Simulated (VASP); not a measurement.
# Shielding tensors and field gradients of Si, part 2 of 4

What are the shielding tensors of Si? The cell has space group Fd-3m, a computed entry that need not be the common form of this compound. The start is a computed cell from the Materials Project.

VASP 6.6.1, plane waves and PAW; the level of theory is named at each step.

So far. Step 2 (Ground state): The cell has a gap of 0.586 eV on this mesh.

## 3. Shielding tensors

This step: chemical shifts by linear response (GIPAW), PBE; plane waves and PAW (Si) (VASP 6.6.1).

LCHIMAG computes the induced currents by linear response. It needs tightly converged orbitals and a cutoff well above the default; LEFG adds the field gradients at no cost.

Contents of INCAR:

```
SYSTEM = Si
PREC = Accurate
ENCUT = 350
EDIFF = 1E-09
NELM = 100
ISMEAR = 0
SIGMA = 0.01
LREAL = .FALSE.
ALGO = Normal
GGA = PE
NBANDS = 10
LWAVE = .FALSE.
LCHARG = .FALSE.
KPAR = 2
LCHIMAG = .TRUE.
LEFG = .TRUE.
DQ = 0.001
ICHIBARE = 1
LNMR_SYM_RED = .TRUE.
```

Contents of POSCAR:

```
Si
1.0
    0.0000000000      2.7218511865      2.7218511865
    2.7218511865      0.0000000000      2.7218511865
    2.7218511865      2.7218511865      0.0000000000
Si
2
Direct
    0.5000000000      0.5000000000      0.5000000000
    0.7500000000      0.7500000000      0.7500000000
```

Contents of KPOINTS:

```
Automatic mesh
0
Gamma
9 9 9
0 0 0
```

The projector-augmented-wave data sets are Si (PBE family, release 64).

Started as:

```console
mpirun -np 2 vasp_std
```

Output:

```text
[... set-up lines as in an earlier step ...]
 entering main loop
       N       E                     dE             d eps       ncg     rms          rms(c)
DAV:   1     0.426950909765E+01    0.42695E+01   -0.27586E+03   700   0.477E+02
DAV:   2    -0.106600203730E+02   -0.14930E+02   -0.14588E+02  1038   0.753E+01
DAV:   3    -0.110177445518E+02   -0.35772E+00   -0.35721E+00   852   0.109E+01
DAV:   4    -0.110201875382E+02   -0.24430E-02   -0.24427E-02   890   0.113E+00
DAV:   5    -0.110202048138E+02   -0.17276E-04   -0.17274E-04   862   0.803E-02    0.486E+00
DAV:   6    -0.108984118644E+02    0.12179E+00   -0.72907E-02   800   0.118E+00    0.297E+00
DAV:   7    -0.108426322120E+02    0.55780E-01   -0.13963E-01   772   0.175E+00    0.181E-01
DAV:   8    -0.108438105948E+02   -0.11784E-02   -0.49959E-03   790   0.413E-01    0.807E-02
DAV:   9    -0.108440111373E+02   -0.20054E-03   -0.19450E-04   874   0.891E-02    0.572E-02
DAV:  10    -0.108440352357E+02   -0.24098E-04   -0.22430E-05   808   0.287E-02    0.504E-03
DAV:  11    -0.108440358274E+02   -0.59174E-06   -0.16062E-06   910   0.719E-03    0.286E-03
DAV:  12    -0.108440360065E+02   -0.17909E-06   -0.41757E-07   752   0.422E-03    0.856E-04
DAV:  13    -0.108440360231E+02   -0.16631E-07   -0.27360E-09   964   0.358E-04    0.220E-04
DAV:  14    -0.108440360294E+02   -0.63325E-08   -0.46093E-10   682   0.146E-04    0.896E-05
DAV:  15    -0.108440360338E+02   -0.43505E-08   -0.25839E-11   416   0.332E-05    0.114E-05
DAV:  16    -0.108440360334E+02    0.43951E-09   -0.35704E-12   398   0.117E-05
ion   1
     0.0000000    -0.0000000     0.0000000     0.0000000    -0.0000000    -0.0000000
     0.0000353    -0.0000000     0.0000000     0.0000000    -0.0000000    -0.0000000
     0.0000487    -0.0000000     0.0000000     0.0000000    -0.0000000    -0.0000000
     0.0000670    -0.0000000     0.0000000     0.0000000    -0.0000000    -0.0000000
     0.0000923    -0.0000000     0.0000000     0.0000000    -0.0000000    -0.0000000

     0.0000000    -0.0000000     0.0000000     0.0000000    -0.0000000    -0.0000000
     0.0000353    -0.0000000     0.0000000     0.0000000    -0.0000000    -0.0000000
     0.0000487    -0.0000000     0.0000000     0.0000000    -0.0000000    -0.0000000
     0.0000670    -0.0000000     0.0000000     0.0000000    -0.0000000    -0.0000000
     0.0000923    -0.0000000     0.0000000     0.0000000    -0.0000000    -0.0000000

ion   2
     0.0000000    -0.0000000     0.0000000     0.0000000    -0.0000000    -0.0000000
     0.0000353    -0.0000000     0.0000000     0.0000000    -0.0000000    -0.0000000
     0.0000487    -0.0000000     0.0000000     0.0000000    -0.0000000    -0.0000000
     0.0000670    -0.0000000     0.0000000     0.0000000    -0.0000000    -0.0000000
     0.0000923    -0.0000000     0.0000000     0.0000000    -0.0000000    -0.0000000

     0.0000000    -0.0000000     0.0000000     0.0000000    -0.0000000    -0.0000000
     0.0000353    -0.0000000     0.0000000     0.0000000    -0.0000000    -0.0000000
     0.0000487    -0.0000000     0.0000000     0.0000000    -0.0000000    -0.0000000
     0.0000670    -0.0000000     0.0000000     0.0000000    -0.0000000    -0.0000000
     0.0000923    -0.0000000     0.0000000     0.0000000    -0.0000000    -0.0000000

   1 F= -.10844036E+02 E0= -.10844036E+02  d E =-.207351E-33
DAV:   1     0.571297378045E+01    0.57130E+01    0.00000E+00     0   0.000E+00
DAV:   2     0.571297378045E+01    0.00000E+00    0.00000E+00     0   0.000E+00
BDIR= 1  IDIR= 2  IQ= -1
DAV:   1     0.114318892274E+02    0.11432E+02   -0.12862E-02   776   0.314E-01
DAV:   2     0.114318714991E+02   -0.17728E-04   -0.17728E-04   770   0.793E-02
DAV:   3     0.114318714008E+02   -0.98255E-07   -0.98281E-07   950   0.820E-03
DAV:   4     0.114318714003E+02   -0.51961E-09   -0.52318E-09   802   0.425E-04
       N       E                     dE             d eps       ncg     rms
RMM:   1    -0.175420734211E+02   -0.17542E+02   -0.51447E+01  1570   0.208E+01
RMM:   2    -0.181657030329E+02   -0.62363E+00   -0.76836E-01  1608   0.422E+00
RMM:   3    -0.181857900569E+02   -0.20087E-01   -0.30713E-02  1645   0.719E-01
RMM:   4    -0.181867154094E+02   -0.92535E-03   -0.19818E-03  1637   0.155E-01
RMM:   5    -0.181867559494E+02   -0.40540E-04   -0.69595E-05  1647   0.299E-02
RMM:   6    -0.181867586449E+02   -0.26954E-05   -0.52774E-06  1638   0.702E-03
RMM:   7    -0.181867588458E+02   -0.20096E-06   -0.34411E-07  1641   0.157E-03
RMM:   8    -0.181867588646E+02   -0.18721E-07   -0.39676E-08  1559   0.384E-04
RMM:   9    -0.181867588658E+02   -0.12875E-08   -0.20100E-09  1365   0.942E-05
RMM:  10    -0.181867588660E+02   -0.11951E-09   -0.21243E-10  1227   0.410E-05
BDIR= 1  IDIR= 2  IQ=  0
DAV:   1     0.114259465848E+02    0.11426E+02    0.46008E-13   392   0.483E-06
DAV:   2     0.114259465849E+02    0.62549E-10   -0.27773E-13   378   0.175E-06
       N       E                     dE             d eps       ncg     rms
RMM:   1    -0.175852931453E+02   -0.17585E+02   -0.51725E+01  1568   0.208E+01
RMM:   2    -0.182153219221E+02   -0.63003E+00   -0.77181E-01  1599   0.422E+00
RMM:   3    -0.182356113896E+02   -0.20289E-01   -0.31015E-02  1611   0.719E-01
RMM:   4    -0.182365491259E+02   -0.93774E-03   -0.20044E-03  1605   0.155E-01
RMM:   5    -0.182365904056E+02   -0.41280E-04   -0.69726E-05  1608   0.296E-02
RMM:   6    -0.182365931545E+02   -0.27489E-05   -0.53130E-06  1608   0.691E-03
RMM:   7    -0.182365933563E+02   -0.20186E-06   -0.33541E-07  1589   0.150E-03
RMM:   8    -0.182365933763E+02   -0.19923E-07   -0.42620E-08  1504   0.373E-04
RMM:   9    -0.182365933776E+02   -0.13781E-08   -0.21376E-09  1287   0.899E-05
RMM:  10    -0.182365933778E+02   -0.13345E-09   -0.24406E-10  1154   0.403E-05
BDIR= 1  IDIR= 2  IQ=  1
DAV:   1     0.114195499861E+02    0.11420E+02   -0.12840E-02   776   0.314E-01
DAV:   2     0.114195321615E+02   -0.17825E-04   -0.17825E-04   782   0.794E-02
DAV:   3     0.114195320704E+02   -0.91159E-07   -0.91124E-07   934   0.777E-03
DAV:   4     0.114195320699E+02   -0.50937E-09   -0.51042E-09   836   0.410E-04
       N       E                     dE             d eps       ncg     rms
RMM:   1    -0.176300493072E+02   -0.17630E+02   -0.52011E+01  1569   0.208E+01
RMM:   2    -0.182669516390E+02   -0.63690E+00   -0.77576E-01  1607   0.422E+00
RMM:   3    -0.182874941155E+02   -0.20542E-01   -0.31392E-02  1641   0.719E-01
RMM:   4    -0.182884509493E+02   -0.95683E-03   -0.20485E-03  1641   0.155E-01
RMM:   5    -0.182884941370E+02   -0.43188E-04   -0.73733E-05  1648   0.301E-02
RMM:   6    -0.182884970699E+02   -0.29330E-05   -0.56834E-06  1636   0.708E-03
[...]
RLQ:   3    -0.280509809693E-01   -0.81411E-04   -0.10523E-04  1509   0.331E-02
RLQ:   4    -0.280549186837E-01   -0.39377E-05   -0.11509E-05  1534   0.542E-03
RLQ:   5    -0.280551445185E-01   -0.22583E-06   -0.28567E-07  1522   0.123E-03
RLQ:   6    -0.280551575233E-01   -0.13005E-07   -0.26620E-08  1377   0.279E-04
RLQ:   7    -0.280551585567E-01   -0.10334E-08   -0.24674E-09  1169   0.791E-05
RLQ:   8    -0.280551586239E-01   -0.67277E-10   -0.68334E-11  1045   0.353E-05
BDIR= 3  IDIR= 1  IQ= -1
DAV:   1     0.114445530086E+02    0.11445E+02   -0.12335E-02   800   0.321E-01
DAV:   2     0.114445340103E+02   -0.18998E-04   -0.18998E-04   778   0.804E-02
DAV:   3     0.114445339160E+02   -0.94385E-07   -0.94376E-07   950   0.790E-03
DAV:   4     0.114445339155E+02   -0.46477E-09   -0.44775E-09   840   0.374E-04
       N       E                     dE             d eps       ncg     rms
RMM:   1    -0.337610541766E+02   -0.33761E+02   -0.12818E+02  1605   0.227E+01
RMM:   2    -0.347292384372E+02   -0.96818E+00   -0.98866E-01  1634   0.381E+00
RMM:   3    -0.347606379551E+02   -0.31400E-01   -0.42701E-02  1640   0.645E-01
RMM:   4    -0.347622754492E+02   -0.16375E-02   -0.33396E-03  1650   0.155E-01
RMM:   5    -0.347623598359E+02   -0.84387E-04   -0.99270E-05  1639   0.297E-02
RMM:   6    -0.347623645306E+02   -0.46947E-05   -0.11534E-05  1645   0.751E-03
RMM:   7    -0.347623648943E+02   -0.36370E-06   -0.37316E-07  1624   0.160E-03
RMM:   8    -0.347623649136E+02   -0.19283E-07   -0.47355E-08  1505   0.408E-04
RMM:   9    -0.347623649153E+02   -0.17321E-08   -0.19105E-09  1324   0.104E-04
RMM:  10    -0.347623649154E+02   -0.11389E-09   -0.25348E-10  1245   0.453E-05
BDIR= 3  IDIR= 1  IQ=  0
DAV:   1     0.114259465849E+02    0.11426E+02    0.44462E-13   392   0.483E-06
DAV:   2     0.114259465849E+02    0.64340E-11   -0.19821E-13   378   0.175E-06
       N       E                     dE             d eps       ncg     rms
RMM:   1    -0.338619396782E+02   -0.33862E+02   -0.12883E+02  1606   0.227E+01
RMM:   2    -0.348015833913E+02   -0.93964E+00   -0.96658E-01  1612   0.376E+00
RMM:   3    -0.348321981935E+02   -0.30615E-01   -0.41529E-02  1629   0.635E-01
RMM:   4    -0.348337936560E+02   -0.15955E-02   -0.32586E-03  1636   0.152E-01
RMM:   5    -0.348338751260E+02   -0.81470E-04   -0.94767E-05  1633   0.290E-02
RMM:   6    -0.348338795795E+02   -0.44535E-05   -0.10936E-05  1630   0.730E-03
RMM:   7    -0.348338799225E+02   -0.34308E-06   -0.34138E-07  1605   0.154E-03
RMM:   8    -0.348338799406E+02   -0.18022E-07   -0.44423E-08  1495   0.392E-04
RMM:   9    -0.348338799422E+02   -0.16569E-08   -0.18039E-09  1310   0.993E-05
RMM:  10    -0.348338799423E+02   -0.10823E-09   -0.24938E-10  1228   0.440E-05
BDIR= 3  IDIR= 1  IQ=  1
DAV:   1     0.114069806858E+02    0.11407E+02   -0.12295E-02   800   0.321E-01
DAV:   2     0.114069617786E+02   -0.18907E-04   -0.18907E-04   768   0.804E-02
DAV:   3     0.114069616767E+02   -0.10193E-06   -0.10191E-06   982   0.835E-03
DAV:   4     0.114069616763E+02   -0.39566E-09   -0.40704E-09   800   0.351E-04
       N       E                     dE             d eps       ncg     rms
RMM:   1    -0.339444275390E+02   -0.33944E+02   -0.12931E+02  1608   0.227E+01
RMM:   2    -0.348667930493E+02   -0.92237E+00   -0.95009E-01  1632   0.372E+00
RMM:   3    -0.348968869294E+02   -0.30094E-01   -0.40830E-02  1636   0.628E-01
RMM:   4    -0.348984576583E+02   -0.15707E-02   -0.32146E-03  1653   0.150E-01
RMM:   5    -0.348985374755E+02   -0.79817E-04   -0.92688E-05  1645   0.287E-02
RMM:   6    -0.348985418163E+02   -0.43408E-05   -0.10607E-05  1651   0.722E-03
RMM:   7    -0.348985421537E+02   -0.33739E-06   -0.34450E-07  1628   0.153E-03
RMM:   8    -0.348985421716E+02   -0.17868E-07   -0.43511E-08  1500   0.390E-04
RMM:   9    -0.348985421733E+02   -0.16699E-08   -0.18210E-09  1321   0.100E-04
RMM:  10    -0.348985421734E+02   -0.10879E-09   -0.24393E-10  1243   0.442E-05
BDIR= 3  IDIR= 2  IQ= -1
DAV:   1     0.114318892273E+02    0.11432E+02   -0.12862E-02   776   0.314E-01
DAV:   2     0.114318714991E+02   -0.17728E-04   -0.17728E-04   770   0.793E-02
DAV:   3     0.114318714008E+02   -0.98286E-07   -0.98281E-07   950   0.820E-03
DAV:   4     0.114318714003E+02   -0.50704E-09   -0.52318E-09   802   0.425E-04
       N       E                     dE             d eps       ncg     rms
RMM:   1    -0.332762568887E+02   -0.33276E+02   -0.13051E+02  1602   0.228E+01
RMM:   2    -0.338099950656E+02   -0.53374E+00   -0.74017E-01  1605   0.334E+00
RMM:   3    -0.338333160981E+02   -0.23321E-01   -0.28341E-02  1609   0.555E-01
RMM:   4    -0.338345885511E+02   -0.12725E-02   -0.28570E-03  1621   0.130E-01
RMM:   5    -0.338346531922E+02   -0.64641E-04   -0.67939E-05  1620   0.248E-02
RMM:   6    -0.338346566230E+02   -0.34308E-05   -0.87299E-06  1620   0.620E-03
RMM:   7    -0.338346568988E+02   -0.27585E-06   -0.26537E-07  1606   0.130E-03
RMM:   8    -0.338346569128E+02   -0.14027E-07   -0.34638E-08  1482   0.329E-04
RMM:   9    -0.338346569142E+02   -0.13263E-08   -0.13894E-09  1289   0.849E-05
RMM:  10    -0.338346569143E+02   -0.81478E-10   -0.18940E-10  1194   0.405E-05
BDIR= 3  IDIR= 2  IQ=  0
DAV:   1     0.114259465849E+02    0.11426E+02    0.45521E-13   392   0.483E-06
DAV:   2     0.114259465849E+02    0.24750E-10   -0.40722E-13   378   0.175E-06
       N       E                     dE             d eps       ncg     rms
RMM:   1    -0.330695351963E+02   -0.33070E+02   -0.12932E+02  1601   0.227E+01
RMM:   2    -0.336100475354E+02   -0.54051E+00   -0.74948E-01  1585   0.337E+00
RMM:   3    -0.336336389558E+02   -0.23591E-01   -0.28639E-02  1597   0.559E-01
RMM:   4    -0.336349251863E+02   -0.12862E-02   -0.28904E-03  1602   0.131E-01
RMM:   5    -0.336349908677E+02   -0.65681E-04   -0.68772E-05  1602   0.249E-02
RMM:   6    -0.336349943879E+02   -0.35201E-05   -0.90173E-06  1597   0.625E-03
RMM:   7    -0.336349946697E+02   -0.28187E-06   -0.26738E-07  1577   0.131E-03
RMM:   8    -0.336349946843E+02   -0.14535E-07   -0.35966E-08  1467   0.333E-04
RMM:   9    -0.336349946856E+02   -0.13526E-08   -0.14710E-09  1274   0.857E-05
RMM:  10    -0.336349946857E+02   -0.82956E-10   -0.18927E-10  1174   0.403E-05
BDIR= 3  IDIR= 2  IQ=  1
DAV:   1     0.114195499861E+02    0.11420E+02   -0.12840E-02   776   0.314E-01
DAV:   2     0.114195321615E+02   -0.17825E-04   -0.17825E-04   782   0.794E-02
DAV:   3     0.114195320704E+02   -0.91113E-07   -0.91124E-07   934   0.777E-03
DAV:   4     0.114195320699E+02   -0.55355E-09   -0.51041E-09   836   0.410E-04
       N       E                     dE             d eps       ncg     rms
RMM:   1    -0.328475146449E+02   -0.32848E+02   -0.12795E+02  1601   0.227E+01
RMM:   2    -0.334057887642E+02   -0.55827E+00   -0.76255E-01  1607   0.341E+00
RMM:   3    -0.334297994414E+02   -0.24011E-01   -0.29318E-02  1602   0.566E-01
RMM:   4    -0.334311087801E+02   -0.13093E-02   -0.29335E-03  1624   0.133E-01
RMM:   5    -0.334311764200E+02   -0.67640E-04   -0.72295E-05  1623   0.254E-02
RMM:   6    -0.334311801120E+02   -0.36920E-05   -0.94559E-06  1621   0.640E-03
RMM:   7    -0.334311804058E+02   -0.29381E-06   -0.28221E-07  1609   0.135E-03
RMM:   8    -0.334311804210E+02   -0.15237E-07   -0.37768E-08  1491   0.344E-04
RMM:   9    -0.334311804224E+02   -0.13761E-08   -0.15151E-09  1303   0.880E-05
RMM:  10    -0.334311804225E+02   -0.85237E-10   -0.19297E-10  1203   0.411E-05
       N       E                     dE             d eps       ncg     rms
RLQ:   1    -0.341338668960E-01   -0.34134E-01   -0.47302E-02   909   0.107E+00
RLQ:   2    -0.355271167577E-01   -0.13932E-02   -0.46569E-03  1405   0.174E-01
RLQ:   3    -0.356243897050E-01   -0.97273E-04   -0.11109E-04  1394   0.331E-02
RLQ:   4    -0.356283250834E-01   -0.39354E-05   -0.11950E-05  1423   0.482E-03
RLQ:   5    -0.356285927412E-01   -0.26766E-06   -0.42055E-07  1343   0.110E-03
RLQ:   6    -0.356286084712E-01   -0.15730E-07   -0.39526E-08  1169   0.251E-04
RLQ:   7    -0.356286098046E-01   -0.13334E-08   -0.30211E-09  1033   0.768E-05
RLQ:   8    -0.356286098626E-01   -0.57987E-10   -0.10152E-10   908   0.356E-05
```

Run time: 32 s. Hardware: 2 MPI ranks of Intel Xeon 6975P-C (Granite Rapids), shared host; peak memory 0.29 GiB.

Parts of OUTCAR (step 3):

```text
 Found     35 irreducible k-points:

   k-points           NKPTS =     35   k-points in BZ     NKDIM =     35   number of bands    NBANDS=     10

   dimension x,y,z NGX =    24 NGY =   24 NGZ =   24
   dimension x,y,z NGXF=    48 NGYF=   48 NGZF=   48

   ENCUT  =  350.0 eV  25.72 Ry    5.07 a.u.   5.87  5.87  5.87*2*pi/ulx,y,z

   NELECT =       8.0000    total number of electrons

  Total        0.3047287      0.3047287      0.3047287      0.0000000      0.0000000     -0.0000000
  in kB       12.1060056     12.1060056     12.1060056      0.0000000      0.0000000     -0.0000000
  external PRESSURE =      12.1060056 kB  Pullay stress =       0.0000000 kB

  energy-cutoff  :      350.00
  volume of cell :       40.33
      direct lattice vectors                 reciprocal lattice vectors
     0.000000000  2.721851186  2.721851186    -0.183698507  0.183698507  0.183698507
     2.721851186  0.000000000  2.721851186     0.183698507 -0.183698507  0.183698507
     2.721851186  2.721851186  0.000000000     0.183698507  0.183698507 -0.183698507

 POSITION                                       TOTAL-FORCE (eV/Angst)
 -----------------------------------------------------------------------------------
      2.72185      2.72185      2.72185        -0.000000     -0.000000     -0.000000
      4.08278      4.08278      4.08278         0.000000      0.000000      0.000000
 -----------------------------------------------------------------------------------
    total drift:                                0.000000      0.000000      0.000000

 Electric field gradients after diagonalization (V/A^2)
 (convention: |V_zz| > |V_xx| > |V_yy|)
----------------------------------------------------------------------
 ion       V_xx      V_yy      V_zz     asymmetry (V_yy - V_xx)/ V_zz
----------------------------------------------------------------------
   1       0.000     0.000    -0.000       0.000
   2       0.000     0.000    -0.000       0.000
----------------------------------------------------------------------

  ORBITAL MAGNETIC SUSCEPTIBILITY, excluding core contribution
 -------------------------------------------------------------
  Approximate magnetic susceptibility, pGv (10^-6 cm^3/mole)
     1        -94.403920          0.000000          0.000000
     2          0.000000        -94.403920          0.000000
     3         -0.000000         -0.000000        -94.403920
 -------------------------------------------------------------
  Approximate magnetic susceptibility, vGv (10^-6 cm^3/mole)
     1        -78.223230         -0.000000          0.000000
     2          0.000000        -78.223230          0.000000
     3         -0.000000          0.000000        -78.223230

  CSA tensor (J. Mason, Solid State Nucl. Magn. Reson. 2, 285 (1993))
  for chemical shielding  (including the isotropic core contribution)

  BDIR labels direction of applied magnetic field (i.e. B0)
  For BDIR==1, B0 along x-axis, etc.
  Induced field listed along cartesian directions for each BDIR
 ------------------------------------------------------------------------------------------
                 EXCLUDING G=0 CONTRIBUTION              INCLUDING G=0 CONTRIBUTION
 ------------------------------------------------------------------------------------------
  ion  BDIR            X           Y           Z                X           Y           Z
          (   iso_shield        span        skew ) (   iso_shield        span        skew )
 ------------------------------------------------------------------------------------------
    1     1     374.5853     -0.0000     -0.0000         408.7790     -0.0000     -0.0000
          2      -0.0000    374.5853      0.0000          -0.0000    408.7790      0.0000
          3       0.0000      0.0000    374.5853           0.0000      0.0000    408.7790
          (     374.5853      0.0000      0.0000 ) (     408.7790      0.0000      0.0000 )

    2     1     374.5853     -0.0000     -0.0000         408.7790     -0.0000     -0.0000
          2      -0.0000    374.5853      0.0000          -0.0000    408.7790      0.0000
          3       0.0000      0.0000    374.5853           0.0000      0.0000    408.7790
          (     374.5853      0.0000      0.0000 ) (     408.7790      0.0000      0.0000 )
 ------------------------------------------------------------------------------------------

[... 4 parts as in an earlier step ...]

[... 2 further parts left out ...]
```

Numbers from this step:

```yaml
fermi_energy: 5.837 eV
pressure: 1.211 GPa
gap_on_the_k_mesh: 0.5986 eV
least_direct_gap_on_the_k_mesh: 2.563 eV
```

Valence and core; the G = 0 term is that of a spherical sample. NMR shielding, by row:

```tsv
atom	isotropic shielding (ppm)	span (ppm)	skew	isotropic shielding without the G = 0 term (ppm)
Si1	408.8	0	-	374.6
Si2	408.8	0	-	374.6
```

Electric field gradients, by row:

```tsv
atom	Vxx (V/Å²)	Vyy (V/Å²)	Vzz (V/Å²)	asymmetry
Si1	0	0	0	-
Si2	0	0	0	-
```

(Continued in part 3 of 4.)

[Lines on the potential files, build, host, timing and source positions are cut from VASP's logs without a mark.]

[Logs are printed without paths, hosts, clocks, repeated set-up lines and the standing remarks that a program may print on its own settings, such as how far it seeks lower states.]

[Hosts, paths, dates, database ids (printed as entryN), source tags and the programs' standing remarks are cut or masked in the printed files.]
